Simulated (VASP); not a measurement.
# HfTaN2 (R-3m) in VASP: single point with r2SCAN

Aim: the single point of HfTaN2 with r2SCAN.

Program: VASP 6.6.1. These are calculated values, not measurements. Logs are shortened: lines on timing, memory, paths and dates and some standing lists are left out, and cuts for length are marked.

### 1 The crystal as given

It takes space group R-3m (No. 166, trigonal). The conventional cell has a = 3.173 Å, b = 3.173 Å, c = 15.403 Å, α = 90.00°, β = 90.00°, γ = 120.00°. Hf (site symmetry -3m) has 6 N at 2.23 Å as nearest neighbours. Ta (site symmetry -3m) has 6 N at 2.24 Å as nearest neighbours. Around N (site symmetry 3m) lie 3 Hf at 2.23 Å and 3 Ta at 2.24 Å.

The cell comes from a database or a generator and needn't be the stable form of this composition.

### 2 Single point, r2SCAN

Contents of POSCAR:

```
HfTaN2
1.0
    1.5863160000      0.9158600000      5.1343890000
   -1.5863160000      0.9158600000      5.1343890000
    0.0000000000     -1.8317200000      5.1343890000
Hf Ta N
1 1 2
Direct
    0.0000000000      0.0000000000      0.0000000000
    0.5000000000      0.5000000000      0.5000000000
    0.2502980000      0.2502980000      0.2502980000
    0.7497020000      0.7497020000      0.7497020000
```

Contents of INCAR.step1:

```
SYSTEM = HfTaN2
ALGO = Normal
EDIFF = 1E-4
ENCUT = 520
GGA = PE
ISMEAR = -1
LASPH = .TRUE.
LCHARG = .FALSE.
LREAL = .FALSE.
LWAVE = .TRUE.
NBANDS = 24
NELM = 80
PREC = Accurate
SIGMA = 0.15
```

Contents of INCAR.step2:

```
SYSTEM = HfTaN2
ALGO = Normal
EDIFF = 1E-6
ENCUT = 520
ISIF = 2
ISMEAR = -1
ISTART = 1
LASPH = .TRUE.
LCHARG = .FALSE.
LMIXTAU = .TRUE.
LREAL = .FALSE.
LWAVE = .FALSE.
METAGGA = R2SCAN
NBANDS = 24
NELM = 80
PREC = Accurate
SIGMA = 0.15
```

Contents of KPOINTS:

```
k-points
0
G
  11 11 11
  0 0 0
```

Potentials or basis: VASP PAW PBE potentials, release 64 (Hf_pv, Ta_pv, N).

Launch:

```
> cat potpaw_PBE.64/Hf_pv/POTCAR potpaw_PBE.64/Ta_pv/POTCAR potpaw_PBE.64/N/POTCAR > POTCAR
> cp INCAR.step1 INCAR
> mpirun -np 1 vasp_std > vasp.out
> cp INCAR.step2 INCAR
> mpirun -np 1 vasp_std > vasp.out
```

OUTCAR:

```text
SYSTEM = HfTaN2
   EDIFF = 1E-6
   ENCUT = 520
   ISIF = 2
   ISMEAR = -1
   ISTART = 1
   LASPH = .TRUE.
   LREAL = .FALSE.
   METAGGA = R2SCAN
   NELM = 80
   PREC = Accurate

 ion  position               nearest neighbor table
   1  0.000  0.000  0.000-   4 2.23   4 2.23   3 2.23   3 2.23   4 2.23   3 2.23   2 3.15   2 3.15
                             2 3.15   2 3.15   2 3.15   2 3.15
   2  0.500  0.500  0.500-   3 2.24   3 2.24   4 2.24   4 2.24   3 2.24   4 2.24   1 3.15   1 3.15
                             1 3.15   1 3.15   1 3.15   1 3.15
   3  0.250  0.250  0.250-   1 2.23   1 2.23   1 2.23   2 2.24   2 2.24   2 2.24
   4  0.750  0.750  0.750-   1 2.23   1 2.23   1 2.23   2 2.24   2 2.24   2 2.24

  LATTYP: Found a trigonal (rhomboedric) cell.
 ALAT       =     5.4513437238
 COS(alpha) =     0.8306433352

  Lattice vectors:

 A1 = (   1.5863160000,   0.9158600000,   5.1343890000)
 A2 = (  -1.5863160000,   0.9158600000,   5.1343890000)
 A3 = (   0.0000000000,  -1.8317200000,   5.1343890000)

Analysis of symmetry for initial positions (statically):
=====================================================================
 Subroutine PRICEL returns:
 Original cell was already a primitive cell.

 Routine SETGRP: Setting up the symmetry group for a
 trigonal (rhombohedral) supercell.

 Subroutine GETGRP returns: Found 12 space group operations
 (whereof 12 operations were pure point group operations)
 out of a pool of 12 trial point group operations.

The static configuration has the point symmetry D_3d.

Analysis of symmetry for dynamics (positions and initial velocities):
=====================================================================
 Subroutine PRICEL returns:
 Original cell was already a primitive cell.

 Routine SETGRP: Setting up the symmetry group for a
 trigonal (rhombohedral) supercell.

 Subroutine GETGRP returns: Found 12 space group operations
 (whereof 12 operations were pure point group operations)
 out of a pool of 12 trial point group operations.

The dynamic configuration has the point symmetry D_3d.

 Subroutine INISYM returns: Found 12 space group operations
 (whereof 12 operations are pure point group operations),
 and found     1 'primitive' translations

----------------------------------------------------------------------------------------

                                     Primitive cell

  volume of cell :      44.7568

  direct lattice vectors                    reciprocal lattice vectors
     1.586316000  0.915860000  5.134389000     0.315195711  0.181978323  0.064921714
    -1.586316000  0.915860000  5.134389000    -0.315195711  0.181978323  0.064921714
     0.000000000 -1.831720000  5.134389000     0.000000000 -0.363956645  0.064921714

  length of vectors
     5.451343724  5.451343724  5.451343739     0.369701603  0.369701603  0.369701594

  position of ions in fractional coordinates (direct lattice)
     0.000000000  0.000000000  0.000000000
     0.500000000  0.500000000  0.500000000
     0.250298000  0.250298000  0.250298000
     0.749702000  0.749702000  0.749702000

  ion indices of the primitive-cell ions
   primitive index   ion index
                 1           1
                 2           2
                 3           3
                 4           4

----------------------------------------------------------------------------------------

 KPOINTS: k-points

Automatic generation of k-mesh.
 Grid dimensions read from file:
 generate k-points for:   11   11   11

 Generating k-lattice:

  Cartesian coordinates                     Fractional coordinates (reciprocal lattice)
     0.028654156  0.016543484  0.005901974     0.090909091  0.000000000  0.000000000
    -0.028654156  0.016543484  0.005901974     0.000000000  0.090909091  0.000000000
     0.000000000 -0.033086968  0.005901974     0.000000000  0.000000000  0.090909091

  Length of vectors
     0.033609237  0.033609237  0.033609236

  Shift w.r.t. Gamma in fractional coordinates (k-lattice)
     0.000000000  0.000000000  0.000000000

 Subroutine IBZKPT returns following result:
 ===========================================

 Found    146 irreducible k-points:

 Following reciprocal coordinates:
            Coordinates               Weight
  0.000000  0.000000  0.000000      1.000000
  0.090909 -0.000000 -0.000000      6.000000
  0.181818  0.000000 -0.000000      6.000000
  0.272727  0.000000 -0.000000      6.000000
  0.363636 -0.000000  0.000000      6.000000
  0.454545  0.000000 -0.000000      6.000000
[... 16 lines left out ...]
 -0.272727  0.181818 -0.000000     12.000000
 -0.181818  0.181818  0.000000      6.000000
 [... further k-points ...]
   k-points           NKPTS =    146   k-points in BZ     NKDIM =    146   number of bands    NBANDS=     24
   number of dos      NEDOS =    301   number of ions     NIONS =      4
   total plane-waves  NPLWV =  74088
   dimension x,y,z NGX =    42 NGY =   42 NGZ =   42
   dimension x,y,z NGXF=    84 NGYF=   84 NGZF=   84
   ions per type =               1   1   2
   NGX,Y,Z   is equivalent  to a cutoff of  12.81, 12.81, 12.81 a.u.
   NGXF,Y,Z  is equivalent  to a cutoff of  25.62, 25.62, 25.62 a.u.
 SYSTEM =  HfTaN2
   PREC   = accura    normal or accurate (medium, high low for compatibility)
   ISTART =      1    job   : 0-new  1-cont  2-samecut
   ICHARG =      0    charge: 1-file 2-atom 10-const
   ISPIN  =      1    spin polarized calculation?
   LNONCOLLINEAR =      F non collinear calculations
   LSORBIT =      F    spin-orbit coupling
   LASPH  =      T    aspherical Exc in radial PAW
   ENCUT  =  520.0 eV  38.22 Ry    6.18 a.u.  10.14 10.14 10.14*2*pi/ulx,y,z
   NELM   =     80;   NELMIN=  2; NELMDL=  0     # of ELM steps
   EDIFF  = 0.1E-05   stopping-criterion for ELM
   LREAL  =      F    real-space projection
   EDIFFG = 0.1E-04   stopping-criterion for IOM
   NSW    =      0    number of steps for IOM
   IBRION =     -1    ionic relax: 0-MD 1-quasi-New 2-CG
   NFREE  =      0    steps in history (QN), initial steepest desc. (CG)
   ISIF   =      2    stress and relaxation
   ISYM   =      2    0-nonsym 1-usesym 2-fastsym
   POTIM  = 0.5000    time-step for ionic-motion
   TEBEG  =    0.0;   TEEND  =   0.0 temperature during run
   PSTRESS=    0.0 pullay stress
   NELECT =      31.0000    total number of electrons
   NUPDOWN=      -1.0000    fix difference up-down
   EMIN   =  10.00;   EMAX   =-10.00  energy-range for DOS
   EFERMI =   0.00;   METHOD = LEGACY
   ISMEAR =    -1;   SIGMA  =   0.15  broadening in eV -4-tet -1-fermi 0-gaus
   EFERMI_NEDOS =   21; number of points for ismear=-14 and -15
   IALGO  =     38    algorithm
   IMIX   =      4    mixing-type and parameters
     AMIX     =   0.40;   BMIX     =  1.00
     AMIX_MAG =   1.60;   BMIX_MAG =  1.00
  volume/ion in A,a.u.               =      11.19        75.51
  Fermi-wavevector in a.u.,A,eV,Ry     =   1.448469  2.737209 28.545862  2.098062
  Thomas-Fermi vector in A             =   2.566306
   LORBIT       =      0    0 simple, 1 ext, 2 COOP (PROOUT), +10 PAW based schemes
   METAGGA = R2SCAN    functional components
   LHFCALC =     F    Hartree Fock is set to
   AEXX    =    0.0000 exact exchange contribution
   IVDW    =     0    specifies the selected vdW correction
   LEPSILON=     F    determine dielectric tensor
   LRPA    =     F    only Hartree local field effects (RPA)
 non-spin polarized calculation
  energy-cutoff  :      520.00
  volume of cell :       44.76
 maximum number of plane-waves:      1217
 NGX is ok and might be reduce to    42
   NGX = 21   NGY = 21   NGZ = 21

 number of electron      31.0000002 magnetization

 Free energy of the ion-electron system (eV)
  ---------------------------------------------------
  ext. energy  EPLUGINS =         0.00000000
  ---------------------------------------------------
  free energy    TOTEN  =      -118.03004126 eV

  energy without entropy =     -117.93901770  energy(sigma->0) =     -117.98452948

 E-fermi :   8.9119     XC(G=0): -13.9352

 val. band max:        8.9105665689   @ k =  -0.1818   0.1818   0.1818
 cond. band min:       8.9400470739   @ k =   0.4545   0.3636   0.3636
 fundamental gap:      0.0294805050
 Fermi energy:         8.9118894443

 k-point     1 :       0.0000    0.0000    0.0000
  band No.  band energies     occupation
      1     -28.4100      2.00000
      2     -28.0735      2.00000
      3     -28.0735      2.00000
      4     -24.2969      2.00000
      5     -23.8449      2.00000
      6     -23.8449      2.00000
[... 16 lines left out ...]
     23      11.9453      0.00000
     24      13.2367      0.00000

 k-point     2 :       0.0909   -0.0000   -0.0000
  band No.  band energies     occupation
      1     -28.3981      2.00000
      2     -28.1174      2.00000
      3     -28.0830      2.00000
      4     -24.2880      2.00000
      5     -23.9112      2.00000
      6     -23.8583      2.00000
[... 16 lines left out ...]
     23      11.8669      0.00000
     24      14.2227      0.00000

 k-point     3 :       0.1818    0.0000   -0.0000
  band No.  band energies     occupation
      1     -28.3666      2.00000
      2     -28.2333      2.00000
      3     -28.1084      2.00000
      4     -24.2638      2.00000
      5     -24.0840      2.00000
      6     -23.8942      2.00000
[... 16 lines left out ...]
     23      13.6018      0.00000
     24      14.8661      0.00000

 k-point     4 :       0.2727    0.0000   -0.0000
  band No.  band energies     occupation
      1     -28.3832      2.00000
      2     -28.3233      2.00000
      3     -28.1414      2.00000
      4     -24.3054      2.00000
      5     -24.2271      2.00000
      6     -23.9406      2.00000
[... 16 lines left out ...]
     23      13.8900      0.00000
     24      16.1055      0.00000

 k-point     5 :       0.3636   -0.0000    0.0000
  band No.  band energies     occupation
      1     -28.5154      2.00000
      2     -28.2856      2.00000
      3     -28.1716      2.00000
      4     -24.4961      2.00000
      5     -24.1968      2.00000
      6     -23.9830      2.00000
[... 16 lines left out ...]
     23      14.0757      0.00000
     24      16.1518      0.00000

 k-point     6 :       0.4545    0.0000   -0.0000
  band No.  band energies     occupation
      1     -28.5928      2.00000
      2     -28.2628      2.00000
      3     -28.1894      2.00000
      4     -24.6071      2.00000
      5     -24.1775      2.00000
      6     -24.0079      2.00000
[... 16 lines left out ...]
     23      15.0670      0.00000
     24      15.4891      0.00000
[... 379 lines left out ...]
 k-point    21 :      -0.4545    0.1818   -0.0000
  band No.  band energies     occupation
      1     -28.5449      2.00000
      2     -28.2899      2.00000
      3     -28.2569      2.00000
      4     -24.5300      2.00000
      5     -24.1626      2.00000
      6     -24.1479      2.00000
[... 16 lines left out ...]
     23      15.6688      0.00000
     24      16.0396      0.00000

 k-point    22 :      -0.3636    0.1818   -0.0000
  band No.  band energies     occupation
      1     -28.5442      2.00000
      2     -28.2896      2.00000
      3     -28.2577      2.00000
      4     -24.5318      2.00000
      5     -24.1670      2.00000
      6     -24.1424      2.00000
[... 16 lines left out ...]
     23      15.0954      0.00000
     24      16.7277      0.00000

 k-point    23 :      -0.2727    0.1818   -0.0000
  band No.  band energies     occupation
      1     -28.4985      2.00000
      2     -28.2771      2.00000
      3     -28.2523      2.00000
      4     -24.4681      2.00000
      5     -24.1837      2.00000
      6     -24.0921      2.00000
[... 16 lines left out ...]
     23      14.6010      0.00000
     24      16.0503      0.00000

 k-point    24 :      -0.1818    0.1818    0.0000
  band No.  band energies     occupation
      1     -28.4173      2.00000
      2     -28.3078      2.00000
      3     -28.1947      2.00000
      4     -24.3525      2.00000
      5     -24.2104      2.00000
      6     -24.0133      2.00000
[... 16 lines left out ...]
     23      14.7084      0.00000
     24      15.5578      0.00000

 [... further k-points ...]
[... 5 lines left out ...]
  --------------------------------------------------------------------------------------
  -------------------------------------------------------------------------------------
  Total       -1.2342237     -1.2342238     -0.7924617      0.0000000     -0.0000000      0.0000000
  in kB      -44.1820294    -44.1820323    -28.3680854      0.0000000     -0.0000000      0.0000000
  external PRESSURE =     -38.9107157 kB  Pullay stress =       0.0000000 kB

 VOLUME and BASIS-vectors are now :
 -----------------------------------------------------------------------------
  energy-cutoff  :      520.00
  volume of cell :       44.76
      direct lattice vectors                 reciprocal lattice vectors
     1.586316000  0.915860000  5.134389000     0.315195711  0.181978323  0.064921714
    -1.586316000  0.915860000  5.134389000    -0.315195711  0.181978323  0.064921714
     0.000000000 -1.831720000  5.134389000     0.000000000 -0.363956645  0.064921714

 POSITION                                       TOTAL-FORCE (eV/Angst)
 -----------------------------------------------------------------------------------
      0.00000      0.00000      0.00000         0.000000     -0.000000      0.000000
      0.00000      0.00000      7.70158         0.000000     -0.000000     -0.000000
      0.00000      0.00000      3.85538         0.000000      0.000000      0.095597
      0.00000      0.00000     11.54779         0.000000     -0.000000     -0.095597
 -----------------------------------------------------------------------------------
    total drift:                               -0.000000     -0.000000      0.000000

  FREE ENERGIE OF THE ION-ELECTRON SYSTEM (eV)
  ---------------------------------------------------
  free  energy   TOTEN  =      -118.0300412579 eV

  energy  without entropy=     -117.9390177032  energy(sigma->0) =     -117.98452948
```

Wall time 11 min (1 thread of Intel Xeon 6975P-C (Granite Rapids), shared host); peak memory 0.39 GiB.

What came out:

```yaml
Free_energy: -118.0300 eV
Pressure: -3.9 GPa
Largest_force: 0.096 eV/Å
Band_gap_on_the_k_mesh: none (metal or under the smearing width)
```

Forces on the atoms (eV/Å):
```
Hf   0.000  0.000  0.000
Ta   0.000  0.000  0.000
N    0.000  0.000  0.096
N    0.000  0.000 -0.096
```

Caveat: the PAW data sets were made with another functional, which shifts forces and pressure a little.
